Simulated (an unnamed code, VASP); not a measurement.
## RbBr: VASP beside the unnamed code

One calculation is typed for both programs; each brings its own data sets and cutoff. How far apart do they land? The cell is a member of a volume series, scaled by 0.985 from a relaxed one, so a pressure remains.

Calculated with the unnamed code; plane waves, with VASP 6.6.1 beside it; single point at LDA and single point at r2SCAN.

### 1. Starting point

The structure is cubic, space group Fm-3m (No. 225). Conventional cell: a = 6.641 Å, b = 6.641 Å, c = 6.641 Å, α = 90.00°, β = 90.00°, γ = 90.00°. Nearest to Rb lie 6 Br at 3.32 Å. Br has 6 Rb at 3.32 Å nearest. Farther neighbours and most contacts between anions are not listed.

### 2. VASP: single point, LDA

With cell and atoms fixed, the geometry can't cause a difference; cores, projectors, grids and the points listed under the comparison can.

Lines of VASP's logs that name or quote its potential files are left out.

The input asks for a relaxation, which ended at its first step since no free force or stress exceeded the threshold; so it serves as a single point.

INCAR

```
SYSTEM = RbBr
PREC = Accurate
ENCUT = 500
EDIFF = 1E-06
NELM = 100
ISMEAR = 0
SIGMA = 0.03
LREAL = .FALSE.
ALGO = Normal
GGA = CA
NBANDS = 14
LORBIT = 11
LWAVE = .FALSE.
LCHARG = .FALSE.
KPAR = 4
IBRION = 2
NSW = 30
ISIF = 4
EDIFFG = -0.01
```

POSCAR

```
RbBr
1.0
    0.0000000000      3.3204898746      3.3204898746
    3.3204898746      0.0000000000      3.3204898746
    3.3204898746      3.3204898746      0.0000000000
Rb Br
1 1
Direct
    0.0000000000      0.0000000000      0.0000000000
    0.5000000000      0.5000000000      0.5000000000
```

KPOINTS

```
Automatic mesh
0
Gamma
6 6 6
0 0 0
```

PAW data sets: Rb_sv and Br (LDA family, release 64).

The run is started by

```
mpirun -np 4 vasp_std
```

Numbers of over 12 decimals in the logs are rounded to 6 here.

The log of the run:

```text
[banner, memory and clock lines left out]
running    4 mpi-ranks, on    1 nodes
 distrk:  each k-point on    1 cores,    4 groups
 distr:  one band on    1 cores,    1 groups

 POSCAR found type information on POSCAR RbBr
 POSCAR found :  2 types and       2 ions
 LDA part: xc-table for (Slater(with rela. corr.)+CA(PZ))
 , standard interpolation
 POSCAR, INCAR and KPOINTS ok, starting setup
 FFT: planning ... GRIDC
 FFT: planning ... GRID_SOFT
 FFT: planning ... GRID
 WAVECAR not read
 entering main loop
       N       E                     dE             d eps       ncg     rms          rms(c)
DAV:   1     0.821554991626E+02    0.82155E+02   -0.66971E+03   448   0.964E+02
DAV:   2    -0.157367682223E+01   -0.83729E+02   -0.76906E+02   638   0.173E+02
DAV:   3    -0.680431758649E+01   -0.52306E+01   -0.52014E+01   580   0.446E+01
DAV:   4    -0.693241721231E+01   -0.12810E+00   -0.12807E+00   650   0.670E+00
DAV:   5    -0.693436698710E+01   -0.19498E-02   -0.19497E-02   576   0.700E-01    0.356E+00
DAV:   6    -0.674355098657E+01    0.19082E+00   -0.24632E-01   526   0.240E+00    0.241E+00
DAV:   7    -0.671715595024E+01    0.26395E-01   -0.91725E-02   556   0.156E+00    0.105E+00
DAV:   8    -0.671772759030E+01   -0.57164E-03   -0.73341E-03   544   0.488E-01    0.765E-02
DAV:   9    -0.671780082228E+01   -0.73232E-04   -0.28553E-04   602   0.913E-02    0.493E-02
DAV:  10    -0.671784954046E+01   -0.48718E-04   -0.52408E-05   488   0.446E-02    0.765E-03
DAV:  11    -0.671785018831E+01   -0.64785E-06   -0.96432E-06   556   0.164E-02
   1 F= -.67178502E+01 E0= -.67178502E+01  d E =-.671785E+01
 curvature:   0.00 expect dE= 0.000E+00 dE for cont linesearch  0.000E+00
 trial: gam= 0.00000 g(F)=  0.113E-59 g(S)=  0.282E-33 ort = 0.000E+00 (trialstep = 0.100E+01)
 search vector abs. value=  0.100E-09
 reached required accuracy - stopping structural energy minimisation
```

Hardware: 4 MPI ranks of Intel Xeon Platinum 8488C (Sapphire Rapids), shared host.

Parts of OUTCAR (step 2):

```text
ion  position               nearest neighbor table
   1  0.000  0.000  0.000-   2 3.32   2 3.32   2 3.32   2 3.32   2 3.32   2 3.32
   2  0.500  0.500  0.500-   1 3.32   1 3.32   1 3.32   1 3.32   1 3.32   1 3.32

  LATTYP: Found a face centered cubic cell.
 ALAT       =     6.6409797492

 Subroutine GETGRP returns: Found 48 space group operations
 (whereof 48 operations were pure point group operations)

The static configuration has the point symmetry O_h .

 Found     16 irreducible k-points:

   k-points           NKPTS =     16   k-points in BZ     NKDIM =     16   number of bands    NBANDS=     14

   dimension x,y,z NGX =    36 NGY =   36 NGZ =   36
   dimension x,y,z NGXF=    72 NGYF=   72 NGZF=   72

   ENCUT  =  500.0 eV  36.75 Ry    6.06 a.u.   8.56  8.56  8.56*2*pi/ulx,y,z

   NELECT =      16.0000    total number of electrons

 k-points in reciprocal lattice and weights: Automatic mesh
   0.00000000  0.00000000  0.00000000       0.005
   0.16666667  0.00000000  0.00000000       0.037
   0.33333333  0.00000000  0.00000000       0.037
   0.50000000  0.00000000  0.00000000       0.019
   0.16666667  0.16666667  0.00000000       0.028
   0.33333333  0.16666667  0.00000000       0.111
   0.50000000  0.16666667  0.00000000       0.111
  -0.33333333  0.16666667  0.00000000       0.111
  -0.16666667  0.16666667  0.00000000       0.056
[...]
-0.33333333  0.33333333  0.16666667       0.111
  -0.33333333  0.50000000  0.16666667       0.056

 average (electrostatic) potential at core
       1 -36.8757       2 -70.5457

 E-fermi :  -1.4003

 k-point     1 :       0.0000    0.0000    0.0000
  band No.  band energies     occupation
    ...
      4      -9.8053      2.00000
      5      -9.8053      2.00000
      6      -1.5587      2.00000
      7      -1.5587      2.00000
      8      -1.5587      2.00000
      9       2.6423      0.00000
     10       5.4722      0.00000
     11       5.4722      0.00000
     12       5.4722      0.00000
     13       6.4948      0.00000
    ...

 k-point     2 :       0.1667    0.0000    0.0000
  band No.  band energies     occupation
    ...
      4      -9.8077      2.00000
      5      -9.7862      2.00000
      6      -1.9522      2.00000
      7      -1.6876      2.00000
      8      -1.6876      2.00000
      9       3.3760      0.00000
     10       5.3310      0.00000
     11       5.8369      0.00000
     12       5.8369      0.00000
     13       6.9754      0.00000
    ...

 k-point     3 :       0.3333    0.0000    0.0000
  band No.  band energies     occupation
    ...
      4      -9.8123      2.00000
      5      -9.7482      2.00000
      6      -2.5516      2.00000
      7      -1.9241      2.00000
      8      -1.9241      2.00000
      9       4.6520      0.00000
     10       5.6302      0.00000
     11       6.8554      0.00000
     12       6.8554      0.00000
     13       8.1566      0.00000
    ...

  Total        0.1377708      0.1377708      0.1377708      0.0000000      0.0000000     -0.0000000
  in kB        3.0146109      3.0146109      3.0146109      0.0000000      0.0000000     -0.0000000
  external PRESSURE =       3.0146109 kB  Pullay stress =       0.0000000 kB

  energy-cutoff  :      500.00
  volume of cell :       73.22
      direct lattice vectors                 reciprocal lattice vectors
     0.000000000  3.320489875  3.320489875    -0.150580191  0.150580191  0.150580191
     3.320489875  0.000000000  3.320489875     0.150580191 -0.150580191  0.150580191
     3.320489875  3.320489875  0.000000000     0.150580191  0.150580191 -0.150580191

 POSITION                                       TOTAL-FORCE (eV/Angst)
 -----------------------------------------------------------------------------------
      0.00000      0.00000      0.00000        -0.000000     -0.000000     -0.000000
      3.32049      3.32049      3.32049         0.000000      0.000000      0.000000
 -----------------------------------------------------------------------------------
    total drift:                                0.000000      0.000000      0.000000

  FREE ENERGIE OF THE ION-ELECTRON SYSTEM (eV)
  ---------------------------------------------------
  free  energy   TOTEN  =        -6.7178501883 eV

  energy  without entropy=       -6.7178501883  energy(sigma->0) =       -6.71785019

 reached required accuracy - stopping structural energy minimisation

 total charge
# of ion       s       p       d       tot
------------------------------------------
    1        1.942   5.335   0.031   7.309
    2        1.602   3.290   0.002   4.894
--------------------------------------------------
tot          3.544   8.625   0.033  12.202

[... 3 further parts left out ...]
```

CONTCAR:

```
RbBr
   1.00000000000000
     0.0000000000000000    3.3204898745999998    3.3204898745999998
     3.3204898745999998    0.0000000000000000    3.3204898745999998
     3.3204898745999998    3.3204898745999998    0.0000000000000000
  Rb              Br
     1     1
Direct
     0.0000000000000000    0.0000000000000000    0.0000000000000000
     0.5000000000000000    0.5000000000000000    0.5000000000000000
```

The run keeps the 48 symmetry operations of its start, so it cannot find a distortion of lower symmetry.

### 3. The unnamed code: single point, LDA

The unnamed code runs on its default PAW (the set named soft_2) files.

The same cell, functional (in two slightly different forms), mesh and smearing now go to the unnamed code, which takes its cutoff from its data sets.

input.yaml

```yaml
crystal:
  lattice:
    - [0.0, 3.32048987, 3.32048987]
    - [3.32048987, 0.0, 3.32048987]
    - [3.32048987, 3.32048987, 0.0]
  atoms:
    - { symbol: Rb, position: [0.0, 0.0, 0.0] }
    - { symbol: Br, position: [0.5, 0.5, 0.5] }
hamiltonian:
  xc: lda
  pseudopotentials: { kind: paw }
kpoints:
  mp_grid: { grid: [6, 6, 6] }
scf:
  occupations: { method: gaussian, width: 0.03 }
  n_extra_bands: 4
output:
  forces: true
  stress: true
  eigenvalues: true
```

The run is started by

```
dft run input.yaml --threads 2 --pin off --max-ram 4608MiB --backend cpu --events-out ev --progress --plain --runs-dir out
```

The log of the run:

```text
scf.n_extra_bands = 4 over 8 filled bands (N_el = 16.0): the run solves 12 bands
Engine: dft, aarch64-unknown-linux-gnu
Pseudopotentials: kind: paw
Pseudopotential: Rb, paw, valence charge 9, recommended cutoff 420 eV (normal), Rb.paw
Pseudopotential: Br, paw, valence charge 7, recommended cutoff 420 eV (normal), Br.paw
Functional definition: SPW92
  exchange = slater_x
  correlation = pw_c
Crystal: 2 atoms, lattice volume = 73.221 Å³
Basis set: ecut = 420 eV, 1459 PW (Γ)
Bands: 12, of which v1, the nominal top of the filled ones, is band 8 counted from 1 (7 counted from 0)
Symmetry: 48 space group operations
Space group: Fm-3m (ITA 225), of the structure as read, at distance tolerance 4.2e-5 Å
k-points: 16 of 216
Non-local potential: Rb, projectors of the file, l = 0: 3, l = 1: 2, l = 2: 2
Non-local potential: Br, projectors of the file, l = 0: 2, l = 1: 2, l = 2: 2
PAW form: soft (Blöchl's): semilocal exchange-correlation on the pseudo side does not see the compensation charge
PAW frozen core: Rb, regenerated for the run's functional, and the local potential with it (the file was generated under x = pbe(κ = 0.804, μ = 0.219515), c = pbe(β = 0.066725))
PAW frozen core: Br, regenerated for the run's functional, and the local potential with it (the file was generated under x = pbe(κ = 0.804, μ = 0.219515), c = pbe(β = 0.066725))
PAW one-centre angular grid: Rb, 110 points (default); XC on 64 Gauss nodes
PAW one-centre angular grid: Br, 110 points (default); XC on 64 Gauss nodes
Initial density: superposition of atomic densities (neutral atoms: chi_scale 0, normalization atom), corrected by the library's trained network
Initial wavefunctions: pseudopotential atomic-orbital guess
Functional: x = slater, c = lda
SCF iter   1: F=—  HF=-5868.127879 eV  |F-HF|=—  |Δ(HF+E_count)|=         —  Δρ=4.17e-3  dr2=8.44e-3  ethr=1.77e-3  ⟨swp⟩=7.8  Hψ=1379  notcnv=0
preconditioner: auto → none  [insulator: Δε(μ)=4.148 eV  Ē_g=13.246 eV  σ=0.030 eV  W_gap=1.00  n_scr=14 (ndim 8)  ℏωp=16.2 eV  f_vac=0.046  D(μ)=0.00/eV (n_scr^D=0)  ε∞_Penn≈2.5]
SCF iter   2: F=—  HF=-5868.126474 eV  |F-HF|=—  |Δ(HF+E_count)|=   1.41e-3  Δρ=2.04e-3  dr2=1.51e-3  ethr=5.28e-5  ⟨swp⟩=2.5  Hψ=405  notcnv=0
SCF iter   3: F=—  HF=-5868.126257 eV  |F-HF|=—  |Δ(HF+E_count)|=   2.17e-4  Δρ=3.87e-4  dr2=1.78e-4  ethr=9.43e-6  ⟨swp⟩=2.2  Hψ=302  notcnv=0
SCF iter   4: F=—  HF=-5868.126204 eV  |F-HF|=—  |Δ(HF+E_count)|=   5.31e-5  Δρ=3.33e-5  dr2=3.21e-7  ethr=1.11e-6  ⟨swp⟩=2.0  Hψ=243  notcnv=0
SCF iter   5: F=—  HF=-5868.126213 eV  |F-HF|=—  |Δ(HF+E_count)|=   8.98e-6  Δρ=8.50e-6  dr2=1.88e-8  ethr=2.01e-9  ⟨swp⟩=2.0  Hψ=320  notcnv=0
SCF iter   6: F=-5868.126213 eV  HF=-5868.126213 eV  |F-HF|=1.30e-10  |Δ(HF+E_count)|=   1.37e-9  Δρ=5.75e-7  dr2=2.05e-10  ethr=1.18e-10  ⟨swp⟩=3.5  Hψ=885  notcnv=0
SCF 1 converged in 6 iterations: F = -5868.126213 eV  dr2 = 2.05e-10
  greatest PAW one-centre occupation: 0.973 electrons in one spin orbital (limit 2), on the Rb atom at site 0 (counted from 0), in its partial waves of l = 0
SCF converged after 6 iterations
Free energy (F): -5868.126213 eV
Harris-Foulkes:  -5868.126213 eV  (|F-HF|=1.30e-10)
Internal energy: -5868.126213 eV  (E = F + TS)
E sigma→0 (E₀):  -5868.126213 eV
Fermi energy:    3.705486 eV
--- Per-component energies (eV) ---
  E_band       = -100.043684
  E_kinetic    = 328.668056
  E_local      = -768.241467  (includes V_loc(G=0)·N_el)
  E_nonlocal   = 249.323481
  E_hartree    = 192.541783
  E_xc         = -391.581124
  E_vxc        = -242.883661  (∫ρ·V_xc dr)
  E_paw        = -4684.265368  (= ΣΔE_a)
  E_vpaw       = -51.993661  (= ΣTr[D̂ρ^β])
  E_aug_tail   = -0.000002  (compensation charges beyond the density's cutoff)
  E_ewald      = -795.049343
  E_core_change = 0.477770  (= ΣΔE_core)
  E_smearing   = -0.000000  (= −TS)
  E_closure    = 0.000000  (closes the sum)
  Σ components = -5868.126213   (vs F -5868.126213, Δ=0.00e0)
--- Forces (eV/Å), atoms counted from 1 ---
  atom   1  Rb    -0.00000000     0.00000000     0.00000000
  atom   2  Br     0.00000000     0.00000000     0.00000000
  max |Σ_I F_I| component: 4.39e-30 eV/Å
--- Stress (GPa, compression-positive) ---
        0.228165      -0.000000      -0.000000
       -0.000000       0.228165      -0.000000
       -0.000000      -0.000000       0.228165
  P = ⅓ Tr σ = 0.2282 GPa (2.282 kbar)
--- Band table (eV; the first three rows and the last of 16) ---
  k-point 0: bands = [... 4 lower, -6.6447, 1.6102, 1.6102, 1.6102, 5.8006, 8.6560, 8.6560, 8.6560]
  k-point 1: bands = [... 4 lower, -6.6264, 1.2176, 1.4826, 1.4826, 6.5355, 8.5100, 9.0193, 9.0193]
  k-point 2: bands = [... 4 lower, -6.5900, 0.6203, 1.2483, 1.2483, 7.8173, 8.8028, 10.0344, 10.0344]
  k-point 15: bands = [... 4 lower, -6.6502, 1.0920, 1.1539, 1.3202, 7.5976, 9.5069, 9.5767, 10.7101]
```

Run time: 1.9 s. Hardware: 2 threads of Arm Neoverse N1, shared host; peak memory 0.28 GiB.

The run ends at a pressure of 0.23 GPa.

### 4. Side by side

Known differences besides the PAW data sets themselves: the two LDA forms differ slightly; the cutoff is 420 eV in the unnamed code and 500 eV in VASP; the unnamed code makes its cores anew for this functional, VASP keeps those of its LDA data sets. Total energies have different zeros and are not compared.

The two programs side by side:

```csv
quantity,unnamed code,VASP,difference
pressure (GPa),0.23,0.30,-0.07
gap on the k mesh (eV),4.190,4.201,-0.011
```

### 5. What moves the difference

An all-electron run, which needs no data sets, serves as referee.

```csv
run,difference in gap on the k mesh (eV)
as above,-0.011
The unnamed code's all-electron LAPW method,-0.0097
```

The further unnamed-code run took 6.5 s on 2 threads of Arm Neoverse N1, shared host.

### 6. The unnamed code: single point, LDA

A single point gives forces, pressure and levels at one fixed geometry, so differences don't come from the geometry; what else differs is listed under the comparison. The cell compared in this pair holds 75.45 Å³, against 73.22 Å³ for the pair before.

The cell is a member of a volume series, scaled by 1.015 from a relaxed one, so a pressure remains.

input.yaml, the sections that differ from step 3:

```yaml
crystal:
  lattice:
    - [0.0, 3.35386387, 3.35386387]
    - [3.35386387, 0.0, 3.35386387]
    - [3.35386387, 3.35386387, 0.0]
  atoms:
    - { symbol: Rb, position: [0.0, 0.0, 0.0] }
    - { symbol: Br, position: [0.5, 0.5, 0.5] }
output:
  forces: true
  stress: true
  eigenvalues: true
  write_density: true
  write_potential: true
  elf: true
  volumetric_format: npy
# hamiltonian, kpoints, scf: as in step 3
```

The log of the run:

```text
[...]
Crystal: 2 atoms, lattice volume = 75.451 Å³
Basis set: ecut = 420 eV, 1459 PW (Γ)
Bands: 12, of which v1, the nominal top of the filled ones, is band 8 counted from 1 (7 counted from 0)
Symmetry: 48 space group operations
[...]
k-points: 16 of 216
[...]
P = ⅓ Tr σ = -0.3159 GPa (-3.159 kbar)
--- Band table (eV; the first three rows and the last of 16) ---
  k-point 0: bands = [... 4 lower, -6.9199, 1.3844, 1.3844, 1.3844, 5.4952, 8.4325, 8.4325, 8.4325]
  k-point 1: bands = [... 4 lower, -6.9047, 1.0116, 1.2665, 1.2665, 6.2079, 8.2809, 8.7852, 8.7852]
  k-point 2: bands = [... 4 lower, -6.8745, 0.4428, 1.0489, 1.0489, 7.4925, 8.5151, 9.7698, 9.7698]
  k-point 15: bands = [... 4 lower, -6.9264, 0.8936, 0.9314, 1.0971, 7.3846, 9.2133, 9.2181, 10.3596]
[key lines of the parts left out:]
SCF converged after 6 iterations
Free energy (F): -5868.125488 eV
Fermi energy:    3.439900 eV
```

Run time: 2.1 s. Hardware: 2 threads; peak memory 0.28 GiB; 2.6 s of CPU time.

The run ends at a pressure of -0.32 GPa.

### 7. VASP: single point, LDA

The same cell, functional (in two slightly different forms), mesh and smearing now go to VASP, with its own data sets and cutoff.

The input asks for a relaxation, which ended at its first step since no free force or stress exceeded the threshold; so it serves as a single point.

INCAR is that of step 2.

POSCAR

```
RbBr
1.0
    0.0000000000      3.3538638684      3.3538638684
    3.3538638684      0.0000000000      3.3538638684
    3.3538638684      3.3538638684      0.0000000000
Rb Br
1 1
Direct
    0.0000000000      0.0000000000      0.0000000000
    0.5000000000      0.5000000000      0.5000000000
```

KPOINTS is that of step 2.

The run is started by

```
mpirun -np 4 vasp_std
```

The log of the run:

```text
[... set-up lines as in an earlier step ...]
 entering main loop
       N       E                     dE             d eps       ncg     rms          rms(c)
DAV:   1     0.793261636775E+02    0.79326E+02   -0.65416E+03   448   0.952E+02
DAV:   2    -0.174856824190E+01   -0.81075E+02   -0.72656E+02   642   0.167E+02
DAV:   3    -0.680448475633E+01   -0.50559E+01   -0.50345E+01   606   0.440E+01
DAV:   4    -0.693838672211E+01   -0.13390E+00   -0.13388E+00   618   0.690E+00
[...]
DAV:   9    -0.671800677251E+01   -0.70541E-04   -0.33282E-04   602   0.935E-02    0.485E-02
DAV:  10    -0.671805947860E+01   -0.52706E-04   -0.52993E-05   486   0.464E-02    0.738E-03
DAV:  11    -0.671806032017E+01   -0.84157E-06   -0.87520E-06   550   0.156E-02
   1 F= -.67180603E+01 E0= -.67180603E+01  d E =-.671806E+01
[...]
reached required accuracy - stopping structural energy minimisation
```

Parts of OUTCAR (step 7):

```text
  Total       -0.1180138     -0.1180138     -0.1180138      0.0000000      0.0000000      0.0000000
  in kB       -2.5059780     -2.5059780     -2.5059780      0.0000000      0.0000000      0.0000000
  external PRESSURE =      -2.5059780 kB  Pullay stress =       0.0000000 kB

 POSITION                                       TOTAL-FORCE (eV/Angst)
 -----------------------------------------------------------------------------------
      0.00000      0.00000      0.00000         0.000000     -0.000000      0.000000
      3.35386      3.35386      3.35386        -0.000000      0.000000     -0.000000
 -----------------------------------------------------------------------------------
    total drift:                                0.000000      0.000000      0.000000

  FREE ENERGIE OF THE ION-ELECTRON SYSTEM (eV)
  ---------------------------------------------------
  free  energy   TOTEN  =        -6.7180603202 eV

  energy  without entropy=       -6.7180603202  energy(sigma->0) =       -6.71806032

[... 2 parts as in an earlier step ...]

[... 2 further parts left out ...]
[key lines of the parts left out:]
E-fermi :  -1.5367
```

### 8. Differences

Both answers:

```csv
quantity,unnamed code,VASP,difference
pressure (GPa),-0.32,-0.25,-0.07
gap on the k mesh (eV),4.111,4.122,-0.011
```

### 9. What moves the difference

An all-electron run, which needs no data sets, serves as referee.

```csv
run,difference in gap on the k mesh (eV)
as above,-0.011
The unnamed code's all-electron LAPW method,-0.0099
```

The further unnamed-code run took 7.9 s on 2 threads of Arm Neoverse N1, shared host.

[end of part 1 of 2]

[Lines on the potential files, build, host, timing and source positions are cut from VASP's logs without a mark.]

[Logs are printed without paths, hosts, clocks, repeated set-up lines and the standing remarks that a program may print on its own settings, such as how far it seeks lower states.]

[Hosts, paths, dates, database ids (printed as entryN), source tags and the programs' standing remarks are cut or masked in the printed files.]
